# Volume and stiffness of tantalum

In body-centred cubic tantalum, bonding through the partly filled 5d band pulls the atoms together until the repulsion of the other electrons balances it. The volume marks that balance and the bulk modulus K₀ the curvature of the energy there. The pressure derivative K₀′ is one order higher and harder to fix.

## What was measured

"Refinement of the equation of state of tantalum" (2004, arXiv:cond-mat/0403080) reports x-ray diffraction on single-crystal grains in helium at 300 K, with pressure read from ruby. The ultrasonic constants are cited from earlier work.

| quantity, as the paper describes it | measured | unit | conditions | method | source |
| --- | --- | --- | --- | --- | --- |
| cell volume: volume per atom at ambient pressure | 18.033 ± 0.05 | Å³ | room temperature | single-crystal XRD; small single-crystal grain from 99.9 % pure powder | this paper |
| bulk modulus: isothermal K0, Vinet fit with V0 fixed | 198.0 ± 3.4 | GPa | room temperature | single-crystal XRD compression to 101 GPa, ruby scale; single-crystal grains in helium medium | this paper |
| bulk modulus: isothermal K0 from ultrasonic data | 194 | GPa | ambient pressure | ultrasonic measurement, 0-0.5 GPa; earlier literature measurement | earlier work, as cited there |
| bulk modulus derivative: K0' from ultrasonic data | 3.83 | – | ambient pressure | ultrasonic measurement, 0-0.5 GPa; earlier literature measurement | earlier work, as cited there |

The ±3.4 GPa is a 95 % fitting interval and leaves out any error of the pressure scale. That fit gives K₀′ = 3.07, or 3.25 with K₀ held at 194 GPa. The paper suspects the ruby calibration: a revised scale raises K₀′ to 3.55, near the 3.70 of cited shock data.

## Plan

VASP 6.6.1 relaxed the cell; then, for every level but RPBE, seven volumes were fitted with a third-order Birch–Murnaghan equation. LDA was expected to bind too strongly, PBE slightly too weakly and RPBE more so. PBEsol is designed for lattices of solids; r2SCAN should improve on PBE at several times the cost. D3(BJ) adds pairwise dispersion, a doubtful picture in a metal. One coarse PBE level uses an 8×8×8 mesh, 300 eV and the Ta dataset; all others use 16×16×16, 600 eV and Ta_pv. A planned AM05 relaxation did not finish in time.

## Inputs and outputs

In this expanded PBEsol point, `ISIF = 2` holds the cell fixed, and symmetry leaves the atom nowhere to move. Volume and `E0` give one point of the energy curve; `external PRESSURE` offers a check.

The input:

```
=== INCAR ===
SYSTEM = Ta
PREC = Accurate
ENCUT = 600
EDIFF = 1E-7
ISMEAR = 1
SIGMA = 0.1
LREAL = .FALSE.
LASPH = .TRUE.
NELM = 80
ALGO = Normal
ISIF = 2
LWAVE = .FALSE.
LCHARG = .FALSE.
GGA = PS
IBRION = 2
NSW = 40
EDIFFG = -0.01
=== KPOINTS ===
Automatic mesh
0
G
  16 16 16
  0 0 0
=== POSCAR ===
Ta
1.0
   -1.6738834518      1.6738834518      1.6738834518
    1.6738834518     -1.6738834518      1.6738834518
    1.6738834518      1.6738834518     -1.6738834518
  Ta
     1
Direct
     0.0000000000000000    0.0000000000000000    0.0000000000000000
=== PAW datasets ===
Ta_pv (PBE set)
[the cell comes from an earlier relaxation]
```

Command:

```
mpirun -np 1 vasp_std > vasp.out
```

What it prints ([...] marks what is left out):

```
--- OSZICAR ---
N       E                     dE             d eps       ncg     rms          rms(c)
[...]
DAV:  11    -0.125094237638E+02   -0.36334E-06   -0.13377E-07  2530   0.295E-03    0.476E-04
DAV:  12    -0.125094237324E+02    0.31401E-07   -0.52893E-09  1388   0.786E-04
   1 F= -.12509424E+02 E0= -.12509264E+02  d E =-.125094E+02
--- OUTCAR ---
The static configuration has the point symmetry O_h .
 Subroutine INISYM returns: Found 48 space group operations
 Found    145 irreducible k-points:
   k-points           NKPTS =    145   k-points in BZ     NKDIM =    145   number of bands    NBANDS=      9
[...]
  in kB     -108.1816361   -108.1816361   -108.1816361      0.0000000     -0.0000000      0.0000000
  external PRESSURE =    -108.1816361 kB  Pullay stress =       0.0000000 kB
[...]
 VOLUME and BASIS-vectors are now :
  energy-cutoff  :      600.00
  volume of cell :       18.76
      direct lattice vectors                 reciprocal lattice vectors
    -1.673883452  1.673883452  1.673883452     0.000000000  0.298706579  0.298706579
     1.673883452 -1.673883452  1.673883452     0.298706579  0.000000000  0.298706579
     1.673883452  1.673883452 -1.673883452     0.298706579  0.298706579  0.000000000
[...]
 POSITION                                       TOTAL-FORCE (eV/Angst)
      0.00000      0.00000      0.00000        -0.000000     -0.000000      0.000000
[...]
  FREE ENERGIE OF THE ION-ELECTRON SYSTEM (eV)
  free  energy   TOTEN  =       -12.5094237324 eV
  energy  without entropy=      -12.5089450034  energy(sigma->0) =      -12.50926416
[...]
 reached required accuracy - stopping structural energy minimisation
[...]
```

Time: 7.6 s of wall time (7.2 s of CPU time) on 1 MPI rank of Intel Xeon 6975P-C (Granite Rapids), shared host; peak memory 0.16 GiB.

The PBE point is compressed instead.

The input, as changes against the previous one (- removed, + added):

```diff
-INCAR: GGA = PS
+INCAR: GGA = PE
-POSCAR: -1.67388 1.67388 1.67388
-POSCAR: 1.67388 -1.67388 1.67388
-POSCAR: 1.67388 1.67388 -1.67388
+POSCAR: -1.63828 1.63828 1.63828
+POSCAR: 1.63828 -1.63828 1.63828
+POSCAR: 1.63828 1.63828 -1.63828
```

Run as:

```
mpirun -np 1 vasp_std > vasp.out
```

Output ([...] marks what is left out):

```
--- OSZICAR ---
N       E                     dE             d eps       ncg     rms          rms(c)
[...]
DAV:  10    -0.117903952860E+02    0.53230E-05   -0.45220E-06  2943   0.315E-02    0.541E-03
DAV:  11    -0.117903953380E+02   -0.52046E-07   -0.22548E-07  2723   0.679E-03
   1 F= -.11790395E+02 E0= -.11790155E+02  d E =-.117904E+02
--- OUTCAR ---
The static configuration has the point symmetry O_h .
 Subroutine INISYM returns: Found 48 space group operations
 Found    145 irreducible k-points:
   k-points           NKPTS =    145   k-points in BZ     NKDIM =    145   number of bands    NBANDS=      9
[...]
  in kB       84.8845335     84.8845335     84.8845335     -0.0000000     -0.0000000      0.0000000
  external PRESSURE =      84.8845335 kB  Pullay stress =       0.0000000 kB
[...]
 VOLUME and BASIS-vectors are now :
  energy-cutoff  :      600.00
  volume of cell :       17.59
      direct lattice vectors                 reciprocal lattice vectors
    -1.638277734  1.638277734  1.638277734     0.000000000  0.305198557  0.305198557
     1.638277734 -1.638277734  1.638277734     0.305198557  0.000000000  0.305198557
     1.638277734  1.638277734 -1.638277734     0.305198557  0.305198557  0.000000000
[...]
 POSITION                                       TOTAL-FORCE (eV/Angst)
      0.00000      0.00000      0.00000         0.000000      0.000000      0.000000
[...]
  FREE ENERGIE OF THE ION-ELECTRON SYSTEM (eV)
  free  energy   TOTEN  =       -11.7903953380 eV
  energy  without entropy=      -11.7896741488  energy(sigma->0) =      -11.79015494
[...]
 reached required accuracy - stopping structural energy minimisation
[...]
```

Time: 15 s of wall time (14 s of CPU time) on 1 MPI rank of Intel Xeon Platinum 8488C (Sapphire Rapids), shared host; peak memory 0.16 GiB.

With the tabled volumes, the fitted constants return the PBEsol pressure almost exactly and overshoot the PBE one by about 0.06 GPa, half of which is the −0.028 GPa left in the relaxed cell. Single points prove little. At the smallest volume the fit falls about a tenth of a GPa short of the printed pressure for PBEsol, and lies about half a GPa above the 13.38 GPa printed for r2SCAN. Such gaps are worth several tenths in K₀′.

## Comparison

The computed values refer to static nuclei, without spin–orbit coupling.

| quantity | level | computed | measured | computed − measured | CPU time in min (processor) |
| --- | --- | --- | --- | --- | --- |
| volume per atom (Å³) | PBE, coarse k mesh, 300 eV | 17.90 | 18.033 ± 0.05 | −0.13 (−0.7 %) | – |
|  | LDA | 17.27 |  | −0.76 (−4.2 %) | – |
|  | PBE | 18.32 |  | +0.29 (+1.6 %) | – |
|  | PBE+D3(BJ) | 17.77 |  | −0.26 (−1.5 %) | – |
|  | PBEsol | 17.70 |  | −0.33 (−1.9 %) | – |
|  | r2SCAN | 18.14 |  | +0.11 (+0.6 %) | – |
|  | RPBE | 18.64 |  | +0.61 (+3.4 %) | – |
| bulk modulus (X-ray compression); bulk modulus (ultrasonic) (GPa) | PBE, coarse k mesh, 300 eV (equation of state) | 210.9 | 198.0 ± 3.4; 194 | +12.9 (+6.5 %); +16.9 (+8.7 %) | 0.11 (Xeon 6975P) |
|  | LDA (equation of state) | 212.8 |  | +14.8 (+7.5 %); +18.8 (+9.7 %) | 0.75 (Xeon 6975P) |
|  | PBE (equation of state) | 194.7 |  | −3.3 (−1.7 %); +0.7 (+0.4 %) | 2 (Xeon 8488C) |
|  | PBE+D3(BJ) (equation of state) | 203.3 |  | +5.3 (+2.7 %); +9.3 (+4.8 %) | 1.1 (Xeon 8488C) |
|  | PBEsol (equation of state) | 203.9 |  | +5.9 (+3.0 %); +9.9 (+5.1 %) | 0.85 (Xeon 6975P) |
|  | r2SCAN (equation of state) | 199.1 |  | +1.1 (+0.6 %); +5.1 (+2.6 %) | 4.6 (Xeon 6975P) |
| bulk modulus pressure derivative (ultrasonic) | PBE, coarse k mesh, 300 eV | 4.03 | 3.83 | +0.20 (+5.2 %) | 0.11 (Xeon 6975P) |
|  | LDA | 4.10 |  | +0.27 (+7.1 %) | 0.75 (Xeon 6975P) |
|  | PBE | 3.59 |  | −0.24 (−6.4 %) | 2 (Xeon 8488C) |
|  | PBE+D3(BJ) | 3.02 |  | −0.81 (−21.3 %) | 1.1 (Xeon 8488C) |
|  | PBEsol | 3.19 |  | −0.64 (−16.7 %) | 0.85 (Xeon 6975P) |
|  | r2SCAN | 3.92 |  | +0.09 (+2.3 %) | 4.6 (Xeon 6975P) |

## Agreement and misses

Zero-point motion and warming to 300 K should swell so stiff a metal by roughly half a percent in volume. With that allowance r2SCAN is about 1 % too large and PBE+D3(BJ) about 1 % too small, so neither wins. PBEsol is slightly farther off, PBE about 2 % too large, and LDA and RPBE miss by some 4 % in opposite directions. Spin–orbit coupling is unlikely to shift the volume that much. The literature volume that the paper cites in support, 18.065 Å³, lies within the error and leaves r2SCAN and PBE+D3(BJ) tied. Another cited x-ray volume, 18.186 Å³, would clearly favour r2SCAN and leave PBE about 1 % too large, but the paper suspects hydrogen in that sample.

The coarse PBE volume looks excellent by luck: better settings move it from 17.90 to 18.32 Å³. Dataset, cutoff and mesh changed together, so their shares remain unknown.

Heating typically softens moduli by one to a few percent, so static values should lie somewhat above both measurements. r2SCAN fits that expectation best, while PBEsol and PBE+D3(BJ), about 5 % above ultrasound, sit at its upper edge; PBE, level with ultrasound as tabled, is then probably a little soft. LDA and coarse PBE are too stiff. The x-ray fit for the sample suspected of holding hydrogen, 207.6 GPa, would favour stiffer levels, but the paper cannot reconcile it with ultrasound.

For K₀′ no verdict is possible. The computed values run from 3.02 to 4.10, wider than functionals alone would normally produce, and the pressure check already allows several tenths of fitting error, most of all for r2SCAN. Sensitivity of the d states at the Fermi level to mesh and smearing is a conjecture; a denser mesh and more volumes would test it. PBEsol and PBE+D3(BJ) lie near the x-ray fits on the original ruby scale, the very scale in doubt, so this supports neither side. Nor need the scale be the whole story: the paper finds cited calculations stiffer than experiment above 80 GPa even after the revision.

## Physical reading

At equal settings, tighter binding goes with a higher modulus: from PBE to LDA the volume falls by 6 % and K₀ rises by 9 %. Squeezing the PBE crystal to the LDA volume would raise its modulus by roughly a fifth. LDA tantalum is therefore not simply PBE tantalum under pressure: at the same volume it is the softer crystal, and its high K₀ comes from its small equilibrium cell.
